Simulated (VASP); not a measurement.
## CuTe: electronic free energy of the static lattice less the lowest against volume, fitted and tested on a withheld row

System: CuTe, 2 Cu and 2 Te in the cell, space group Pmmn. From the study “A VASP study of CuTe (r2SCAN): structure first, properties next”.

Method: r2SCAN, no spin polarisation; plane waves and PAW (Cu, Te) (VASP 6.6.1). Settings shared by all rows: PAW datasets (Cu, Te), PAW release PBE 64, 6×5×3 k-mesh, ENCUT 400 eV, ISMEAR 0, SIGMA 0.05 eV. Spin-orbit coupling is left out, and with elements this heavy it would split and shift bands near the Fermi level. The k-sampling is coarse for a metal, so the Fermi level, pressures and the shape of the cell carry errors. Magnetism was not tested. Modes at Γ alone can't show that the crystal is stable at other wave vectors. No search among competing phases was made, and a listed structure need not be the one stable at ambient conditions. All values are for a static lattice at zero temperature.

Each row is one run; the cell is scaled evenly and the fractional positions agree within 0.0002.

Results; the value marked ? is withheld:

| volume (Å³/atom) | electronic free energy of the static lattice less the lowest (meV/atom) |
| --- | --- |
| 22.656 | 22.57 |
| 23.138 | 10.08 |
| 23.62 | ? |
| 24.102 | 0.00 |
| 24.584 | 1.28 |
| 25.066 | 6.24 |
| 25.548 | 14.42 |

Q: Fit the rows given and predict the electronic free energy of the static lattice less the lowest at volume = 23.62 Å³/atom.

**Law.** Energy against volume follows the Birch–Murnaghan form, which is a polynomial in the Eulerian strain: third order, a cubic in t = (V/24.102)^(−2/3) − 1. In symbols, E = c0 + c1 t + c2 t² + c3 t³, with electronic free energy of the static lattice less the lowest in meV/atom.

**Fit.** Least squares on 6 rows gives c0 = -0.016705, c1 = 48.6383, c2 = 11392.6 and c3 = 4475.03.

| volume (Å³/atom) | t | computed | fit | computed − fit |
| --- | --- | --- | --- | --- |
| 22.656 | 0.042109 | 22.57 | 22.567 | 0.003 |
| 23.138 | 0.027586 | 10.08 | 10.089 | -0.009 |
| 24.102 | 0 | 0.00 | -0.017 | 0.017 |
| 24.584 | -0.013114 | 1.28 | 1.295 | -0.015 |
| 25.066 | -0.025806 | 6.24 | 6.238 | 0.002 |
| 25.548 | -0.038098 | 14.42 | 14.419 | 0.001 |

The slope vanishes at t = -0.002137, so the minimum lies at V = 24.102 × (1 + t)^(−3/2) = 24.18 Å³/atom. There B = V d²E/dV² = (4/9)(1 + t)² (d²E/dt²) / V = 66.6 GPa.

Shape and fractional positions are held, so this modulus can lie above that of a cell free to relax.

**Prediction.** At volume = 23.62 Å³/atom, t = 0.013558, so the law predicts 2.748 meV/atom. The computed value is 2.75 meV/atom, within one unit of its last digit of the prediction. The row lies between fitted rows, so this is an interpolation. The miss is of the size of the rounding of the printed values.

Wall times in the study that this comes from, which may hold more runs than are used here (VASP, SCF, r2SCAN, CuTe, 4 atoms, k-mesh 6×5×3, cutoff 400 eV): 7 runs, 32 to 36 s each, on 4 MPI ranks of Intel Xeon Platinum 8124M at 3.00GHz (Skylake/Cascade Lake), shared host.

[Hosts, paths, dates, database ids (printed as entryN), source tags and the programs' standing remarks are cut or masked in the printed files.]

[A measured line is paired with the nearest computed mode of its activity, which favours agreement.]

[In band tables of VASP the shares of atoms and orbitals are scaled to a sum of 1 inside the atoms' spheres.]
